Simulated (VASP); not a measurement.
# A slab model of a few sheets of CdBr2, part 2 of 3

How does a few sheets of CdBr2 behave as a surface?

VASP 6.6.1; LDA; plane waves and PAW (Br, Cd).

So far. Step 2 (Relaxing the slab): The run ended after 3 ionic steps, 0.007 eV below its first step, once the forces on the free atoms met EDIFFG = -0.03.

**3. Potential and states of the slab**

A static run writes the electrostatic potential without exchange and correlation (LVHAR), which is flat in the vacuum and gives the level to count from. The dipole correction cancels the field that unlike faces would set up across the vacuum.

Contents of INCAR:

```
SYSTEM = CdBr2
PREC = Normal
ENCUT = 300
EDIFF = 1E-06
NELM = 120
ISMEAR = 0
SIGMA = 0.05
LREAL = .FALSE.
ALGO = Fast
GGA = CA
NBANDS = 61
LORBIT = 11
LWAVE = .TRUE.
LCHARG = .TRUE.
IDIPOL = 3
LDIPOL = .TRUE.
DIPOL = 0.5 0.5 0.5
LVHAR = .TRUE.
LVACPOTAV = .TRUE.
LELF = .TRUE.
NEDOS = 1500
```

Contents of POSCAR:

```
CdBr2
1.0
    3.9500000000      0.0000000000      0.0000000000
   -1.9750000000      3.4208003450      0.0000000000
    0.0000000000      0.0000000000     30.5583333332
Br Cd
6 3
Direct
    0.6666666670      0.3333333330      0.7538681228
    0.3333333330      0.6666666670      0.6532685701
    0.0000000000      0.0000000000      0.5503845604
    0.6666666670      0.3333333330      0.4496154396
    0.3333333330      0.6666666670      0.3467314299
    0.0000000000      0.0000000000      0.2461318772
    0.0000000000      0.0000000000      0.7036820796
    0.3333333330      0.6666666670      0.5000000000
    0.6666666670      0.3333333330      0.2963179204
```

Contents of KPOINTS:

```
Automatic mesh
0
Gamma
9 9 1
0 0 0
```

Contents of KPOINTS_OPT:

```
Line mode
14
Line-mode
Reciprocal
  0.00000000   0.00000000   0.00000000 GAMMA
  0.50000000   0.00000000   0.00000000 M

  0.50000000   0.00000000   0.00000000 M
  0.33333333   0.33333333   0.00000000 K

  0.33333333   0.33333333   0.00000000 K
  0.00000000   0.00000000   0.00000000 GAMMA
```

The projector-augmented-wave data sets are Br and Cd (LDA family, release 64).

On the command line:

```
mpirun -np 4 vasp_std
```

The log of the run:

```text
[banner, memory and clock lines left out]
running    4 mpi-ranks, on    1 nodes
 distrk:  each k-point on    4 cores,    1 groups
 distr:  one band on    1 cores,    4 groups

 POSCAR found type information on POSCAR BrCd
 POSCAR found :  2 types and       9 ions
 LDA part: xc-table for (Slater(with rela. corr.)+CA(PZ))
 , standard interpolation
|                                                                             |
|           W    W    AA    RRRRR   N    N  II  N    N   GGGG   !!!           |
|           W    W   A  A   R    R  NN   N  II  NN   N  G    G  !!!           |
|           W    W  A    A  R    R  N N  N  II  N N  N  G       !!!           |
|           W WW W  AAAAAA  RRRRR   N  N N  II  N  N N  G  GGG   !            |
|           WW  WW  A    A  R   R   N   NN  II  N   NN  G    G                |
|           W    W  A    A  R    R  N    N  II  N    N   GGGG   !!!           |
|                                                                             |
|     The number of bands has been changed from the values supplied in        |
|     The orbitals not found in the WAVECAR file will be initialized with     |
|     random numbers, which is usually adequate. For correlated               |
|     calculations, however, you should redo the groundstate calculation.     |
|     I found NBANDS = 61. Now, NBANDS = 64.                                  |
|                                                                             |

 POSCAR, INCAR and KPOINTS ok, starting setup
 FFT: planning ... GRIDC
 FFT: planning ... GRID_SOFT
 FFT: planning ... GRID
 WAVECAR not read
 entering main loop
       N       E                     dE             d eps       ncg     rms          rms(c)
DAV:   1     0.433440438948E+03    0.43344E+03   -0.24698E+04  1624   0.660E+02
DAV:   2     0.102995579510E+02   -0.42314E+03   -0.40577E+03  1936   0.204E+02
DAV:   3    -0.254075211912E+02   -0.35707E+02   -0.35381E+02  1848   0.555E+01
DAV:   4    -0.259940710549E+02   -0.58655E+00   -0.58602E+00  1792   0.762E+00
DAV:   5    -0.260016116613E+02   -0.75406E-02   -0.75402E-02  1840   0.864E-01    0.139E+01
RMM:   6    -0.248404218795E+02    0.11612E+01   -0.14628E+00  1564   0.357E+00    0.111E+01
RMM:   7    -0.247548484049E+02    0.85573E-01   -0.81681E-01  1729   0.238E+00    0.111E+00
RMM:   8    -0.246851451576E+02    0.69703E-01   -0.10644E-01  1659   0.863E-01    0.458E-01
RMM:   9    -0.246844473770E+02    0.69778E-03   -0.23124E-02  1822   0.364E-01    0.136E-01
RMM:  10    -0.246841132426E+02    0.33413E-03   -0.11650E-03  1918   0.126E-01    0.761E-02
RMM:  11    -0.246844330857E+02   -0.31984E-03   -0.31596E-04  1911   0.543E-02    0.185E-02
RMM:  12    -0.246844951680E+02   -0.62082E-04   -0.38199E-05  1934   0.203E-02    0.744E-03
RMM:  13    -0.246846387143E+02   -0.14355E-03   -0.37118E-05  1861   0.138E-02    0.771E-03
RMM:  14    -0.246846757494E+02   -0.37035E-04   -0.12532E-05  1789   0.779E-03    0.274E-03
RMM:  15    -0.246847151686E+02   -0.39419E-04   -0.73204E-06  1755   0.510E-03    0.327E-03
RMM:  16    -0.246847249107E+02   -0.97422E-05   -0.33800E-06  1662   0.329E-03    0.990E-04
RMM:  17    -0.246847260869E+02   -0.11761E-05   -0.55925E-07  1369   0.137E-03    0.807E-04
RMM:  18    -0.246847258496E+02    0.23727E-06   -0.16167E-07  1239   0.966E-04
|                                                                             |
|           W    W    AA    RRRRR   N    N  II  N    N   GGGG   !!!           |
|           W    W   A  A   R    R  NN   N  II  NN   N  G    G  !!!           |
|           W    W  A    A  R    R  N N  N  II  N N  N  G       !!!           |
|           W WW W  AAAAAA  RRRRR   N  N N  II  N  N N  G  GGG   !            |
|           WW  WW  A    A  R   R   N   NN  II  N   NN  G    G                |
|           W    W  A    A  R    R  N    N  II  N    N   GGGG   !!!           |
|                                                                             |
|     Did not find any points to average over, which means that no vacuum     |
|     field-free region was found. Please increase the size of  your cell     |
|     in the dimension of the dipole correction to obtain accurate            |
|     workfunction values.                                                    |
|                                                                             |

   1 F= -.24684726E+02 E0= -.24684726E+02  d E =-.446243E-11
 Start KPOINTS_OPT (optional k-point list driver)
k-point batch [1-12\42]
       N       E                     dE             ncg
DAV:   1    -0.192840324937E+04   -0.93732E+04     1640
DAV:   2    -0.716450918620E+04   -0.52361E+04     1936
DAV:   3    -0.762273616896E+04   -0.45823E+03     1832
DAV:   4    -0.763070644195E+04   -0.79703E+01     1784
DAV:   5    -0.763081262585E+04   -0.10618E+00     1824
DAV:   6    -0.763081488723E+04   -0.22614E-02     1840
DAV:   7    -0.763081494623E+04   -0.59004E-04     1816
DAV:   8    -0.763081494787E+04   -0.16362E-05     1512
DAV:   9    -0.763081494798E+04   -0.11050E-06     1104
[...]
k-point batch [37-42\42]
       N       E                     dE             ncg
DAV:   1     0.752615364695E+04   -0.19070E+04      816
DAV:   2     0.483564709994E+04   -0.26905E+04      984
DAV:   3     0.460053724299E+04   -0.23511E+03      904
DAV:   4     0.459659313004E+04   -0.39441E+01      928
DAV:   5     0.459653967855E+04   -0.53451E-01      920
DAV:   6     0.459653848772E+04   -0.11908E-02      944
DAV:   7     0.459653845613E+04   -0.31589E-04      912
DAV:   8     0.459653845522E+04   -0.91238E-06      776
 writing wavefunctions
```

Run time: 56 s. Hardware: 4 MPI ranks of Intel Xeon Platinum 8488C (Sapphire Rapids), shared host; peak memory 0.71 GiB; 3.5 min of CPU time.

Parts of OUTCAR (step 3):

```text
 Found     12 irreducible k-points:

   k-points           NKPTS =     12   k-points in BZ     NKDIM =     12   number of bands    NBANDS=     64

   NELECT =      78.0000    total number of electrons

 dipolmoment           0.000000      0.000000      0.000000 electrons x Angstroem

 E-fermi :  -2.6416

 k-point     1 :       0.0000    0.0000    0.0000
  band No.  band energies     occupation
    ...
     35      -2.9586      2.00000
     36      -2.9103      2.00000
     37      -2.9103      2.00000
     38      -2.8652      2.00000
     39      -2.8652      2.00000
     40      -0.0186      0.00000
     41       0.4257      0.00000
     42       0.9436      0.00000
     43       2.2200      0.00000
     44       2.2405      0.00000
    ...

 k-point     2 :       0.1111    0.0000    0.0000
  band No.  band energies     occupation
    ...
     35      -3.1713      2.00000
     36      -3.0693      2.00000
     37      -2.9825      2.00000
     38      -2.9228      2.00000
     39      -2.8674      2.00000
     40       0.4776      0.00000
     41       0.8016      0.00000
     42       1.1865      0.00000
     43       2.7021      0.00000
     44       2.7184      0.00000
    ...

  Total       -1.1295482     -1.1295482     -0.6471542      0.0000000      0.0000000      0.0000000
  in kB       -4.3828928     -4.3828928     -2.5110993      0.0000000      0.0000000      0.0000000
  external PRESSURE =      -3.7589616 kB  Pullay stress =       0.0000000 kB

 POSITION                                       TOTAL-FORCE (eV/Angst)
 -----------------------------------------------------------------------------------
      1.97500      1.14027     23.03695         0.000000      0.000000     -0.017100
     -0.00000      2.28053     19.96280         0.000000      0.000000      0.005145
      0.00000      0.00000     16.81883        -0.000000      0.000000     -0.006720
      1.97500      1.14027     13.73950         0.000000     -0.000000      0.006720
     -0.00000      2.28053     10.59553        -0.000000     -0.000000     -0.005145
      0.00000      0.00000      7.52138        -0.000000      0.000000      0.017100
      0.00000      0.00000     21.50335        -0.000000      0.000000     -0.022826
     -0.00000      2.28053     15.27917        -0.000000      0.000000      0.000000
      1.97500      1.14027      9.05498         0.000000     -0.000000      0.022826
 -----------------------------------------------------------------------------------
    total drift:                               -0.000000      0.000000      0.000001

  FREE ENERGIE OF THE ION-ELECTRON SYSTEM (eV)
  ---------------------------------------------------
  free  energy   TOTEN  =       -24.6847258496 eV

  energy  without entropy=      -24.6847258496  energy(sigma->0) =      -24.68472585

 vacuum level on the upper side and lower side of the slab         4.422         4.422

[... 8 parts as in an earlier step ...]

[... 6 further parts left out ...]
```

Numbers from this step:

```
electronic cycles                                 : 18
Fermi energy                                      : -2.642 eV
least gap on mesh and path                        : 2.846 eV
least direct gap on mesh and path                 : 2.847 eV
vacuum levels                                     : 4.422, 4.422 eV
ionisation potentials of the upper and lower face : 7.287, 7.287 eV
electron affinities of the upper and lower face   : 4.441, 4.441 eV
```

The electronic bands at the labelled points (eV, zero at the valence-band top; v1 is the highest filled band, c1 the lowest empty one):

| point | v4 | v3 | v2 | v1 | c1 | c2 | c3 | c4 |
| --- | --- | --- | --- | --- | --- | --- | --- | --- |
| Γ | -0.05 | -0.05 | 0.00 | 0.00 | 2.85 | 3.29 | 3.81 | 5.08 |
| 0.46 of the way | -0.18 | -0.15 | -0.10 | -0.02 | 4.11 | 4.18 | 4.23 | 5.79 |
| M | -0.29 | -0.18 | -0.08 | -0.08 | 3.41 | 3.67 | 3.93 | 5.61 |
| 0.46 of the way | -0.46 | -0.41 | -0.24 | -0.14 | 3.85 | 4.07 | 4.28 | 6.29 |
| K | -0.53 | -0.47 | -0.41 | -0.41 | 4.41 | 4.41 | 4.41 | 6.98 |
| 0.46 of the way | -0.52 | -0.43 | -0.23 | -0.02 | 4.28 | 4.37 | 4.44 | 6.61 |
| Γ | -0.05 | -0.05 | 0.00 | 0.00 | 2.85 | 3.29 | 3.81 | 5.08 |

Of the projections kept (Br, Cd), the largest for each band there; the rest of the weight can lie on other orbitals:

| point | v4 | v3 | v2 | v1 | c1 | c2 | c3 | c4 |
| --- | --- | --- | --- | --- | --- | --- | --- | --- |
| Γ | Br 0.89 | Br 0.89 | Br 0.89 | Br 0.89 | Br 0.53 | Br 0.56 | Br 0.59 | Cd 0.53 |
| M | Br 0.89 | Br 0.89 | Br 0.89 | Br 0.90 | Cd 0.61 | Cd 0.59 | Cd 0.57 | Br 0.60 |
| K | Br 0.90 | Br 0.90 | Br 0.90 | Br 0.90 | Cd 0.52 | Cd 0.52 | Cd 0.52 | Br 0.58 |
| Γ | Br 0.89 | Br 0.89 | Br 0.89 | Br 0.89 | Br 0.53 | Br 0.56 | Br 0.59 | Cd 0.53 |

The density of states has structure finer than the step of the table below, so its rows give means over 1 eV, whole bins alone (the curve runs from -12.0 to 10.8 eV). Peaks (eV: height): total -6.9: 64.9, -6.7: 98.1, -3.7: 14.9, -0.1: 19.7, 4.2: 11.9, 8.4: 18.4; Br p -1.7: 8.04, -1.5: 7.09, -0.9: 6.55, -0.6: 9.97, -0.4: 11.6, -0.2: 12.0, -0.1: 12.6; Cd d -6.9: 57.5, -6.7: 90.5.

Table of density of states by energy, zero at the valence-band top; means over each step; values in states/eV/cell:

| energy (eV) | total | Br p | Cd d |
| --- | --- | --- | --- |
| -8 | 0 | 0 | 0 |
| -7 | 29.6 | 0.472 | 26.9 |
| -6 | 0.436 | 0.00318 | 0.406 |
| -5 | 0 | 0 | 0 |
| -4 | 3.92 | 1.31 | 0.137 |
| -3 | 5.13 | 2.08 | 0.128 |
| -2 | 7.70 | 3.89 | 0.177 |
| -1 | 10.2 | 5.88 | 0.303 |
| 0 | 8.87 | 5.51 | 0.551 |
| 1 | 0 | 0 | 0 |
| 2 | 0 | 0 | 0 |
| 3 | 0.309 | 0.0566 | 0.00137 |
| 4 | 5.55 | 1.43 | 0.0225 |
| 5 | 0.202 | 0.0386 | 3.6e-4 |
| 6 | 3.69 | 0.235 | 0.00841 |
| 7 | 4.76 | 0.418 | 0.0198 |
| 8 | 10.3 | 0.814 | 0.151 |
| 9 | 9.82 | 0.839 | 0.219 |
| 10 | 9.40 | 1.03 | 0.180 |

The planar average of the electrostatic potential oscillates, so the rows of the table below give means over windows of 2.56 Å about each position, cut where the curve ends. Its maxima inside the range that stand out by 2 % of the span (Å: eV): 8.5: -0.299, 9.6: -0.261, 12.1: 6.59, 14.7: -0.262, 15.8: -0.262, 18.4: 6.59, 21.0: -0.261, 22.0: -0.299. Its minima: 7.6: -5.53, 9.1: -0.705, 10.5: -5.49, 13.9: -5.49, 15.3: -0.695, 16.7: -5.49, 20.1: -5.49, 21.5: -0.705, 22.9: -5.53.

Zero at the Fermi level. Table of planar average of the electrostatic potential by height; means over each step:

height (Å), planar average of the electrostatic potential (eV) and a bar from the least value:
```
     1.28       7.07 ##############################
     3.84       7.07 ##############################
     6.40       3.06 ################
     8.96      -1.64 
    11.52       1.92 ############
    14.08      -1.73 
    16.64      -1.34 #
    19.20       1.33 ##########
    21.76      -1.74 
    24.32       3.85 ###################
    26.88       7.07 ##############################
    29.44       7.07 ##############################
```

Density of states in the PAW spheres, an atom over height of the layer and energy from the Fermi level.

Ten even steps from '0' (0.00 states/eV) to '9' (2.01 states/eV), each cell a mean:
```
000000000
000000000
000000000
517818715
929717929
716616617
504404405
303303303
504515405
515414515
303414303
202202202
102202201
202202202
101101101
000101000
222222222
343333343
011111110
000000000
000000000
000000000
```
Columns: height of the layer (Å) from 7.5 to 23 (not evenly spaced); rows upwards: energy from the Fermi level (eV) from -4.9 to 0.5.

Valence density in the ca plane at fractional y = 0.000, with atoms of Br and Cd within 0.2 Å of it. It is the smooth field of the valence electrons, not physical close to the nuclei.

Values in units of 1e-1 e/Å³, 6 rows by 16 columns, each cell a mean:
```
0.0 0.0 0.0 0.0 0.0 0.2 5.8 8.7 4.7 0.5 0.3 0.1 0.1 0.3 0.4 3.1
0.0 0.0 0.0 0.0 0.0 0.1 1.6 4.7 2.1 1.2 1.3 0.5 0.4 1.2 1.2 1.7
0.0 0.0 0.0 0.0 0.0 0.0 0.3 0.8 1.8 2.6 3.2 1.0 0.7 3.0 2.7 2.0
0.0 0.0 0.0 0.0 0.0 0.0 0.4 1.3 1.7 2.2 2.7 0.9 0.6 2.5 2.3 1.8
0.0 0.0 0.0 0.0 0.0 0.1 2.7 7.4 2.7 0.9 0.9 0.3 0.3 0.8 0.9 2.0
0.0 0.0 0.0 0.0 0.0 0.3 6.6 5.9 5.4 0.4 0.2 0.1 0.1 0.2 0.3 3.5
```
Columns run along c (16.0 Å, from fractional 0.01 to 0.53 of the cell), rows up along a (4.0 Å). Atoms in or near the plane, at fractional coordinates: Br at (0.25, 0.00).

ELF in the ca plane at fractional y = 0.000, with atoms of Br and Cd within 0.2 Å of it. It is the smooth field of the valence electrons, not physical close to the nuclei.

Ten even steps from '0' (0.00) to '9' (0.90), each cell a mean:
```
00000000000025358998789841000000000000000158
00000000000000136899998620011110000111100137
00000000000000145688885211134542001345421113
00000000000000001234432111257874002677641111
00000000000002000000011111268885102788741111
00000000000002000012211111258875102688741111
00000000000000012467763111246653001466531112
00000000000011135899997411123321000123210125
00000000000012257999899730000000000000000158
00000000000001258998579841000000000000000269
```
Columns run along c (16.0 Å, from fractional 0.01 to 0.53 of the cell), rows up along a (4.0 Å). Atoms in or near the plane, at fractional coordinates: Br at (0.25, 0.00).

Electrostatic potential energy in the ca plane at fractional y = 0.000, with atoms of Br and Cd within 0.2 Å of it. With pseudopotentials it is smooth inside the atoms' cores, unlike the true potential.

Ten even steps from '0' (-31 eV) to '9' (4 eV), each cell a mean:
```
99999999999999999710002799999999999999999985
99999999999999999851016899999999999999999988
99999999999999999988788888999999999999998888
99999999999999999999998888888899999988888888
99999999999999999999998777888889999988887778
99999999999999999999998877888899999988888778
99999999999999999998888888888999999998888888
99999999999999999985358899999999999999999988
99999999999999999830004899999999999999999987
99999999999999999700001799999999999999999984
```
Columns run along c (16.0 Å, from fractional 0.01 to 0.53 of the cell; values clipped at the 3rd and 97th percentile), rows up along a (4.0 Å). Atoms in or near the plane, at fractional coordinates: Br at (0.25, 0.00).

The map of layer states is cut here 0.5 eV above the Fermi level, so it leaves out the states above that, and it starts at -5 eV, leaving out a taller peak below that would set the scale.

The vacuum level lies 7.29 eV above the highest filled level at the upper face; both faces agree, as the slab has next to no dipole.

The program found no field-free point at its default tolerance, but its printed level agrees with the flat part of the planar average.

(Part 2 of 3 ends here.)

[Lines on the potential files, build, host, timing and source positions are cut from VASP's logs without a mark.]

[Logs are printed without paths, hosts, clocks, repeated set-up lines and the standing remarks that a program may print on its own settings, such as how far it seeks lower states.]

[Hosts, paths, dates, database ids (printed as entryN), source tags and the programs' standing remarks are cut or masked in the printed files.]

[Runs that stopped without an error message from VASP are left out.]

[In band tables of VASP the shares of atoms and orbitals are scaled to a sum of 1 inside the atoms' spheres.]
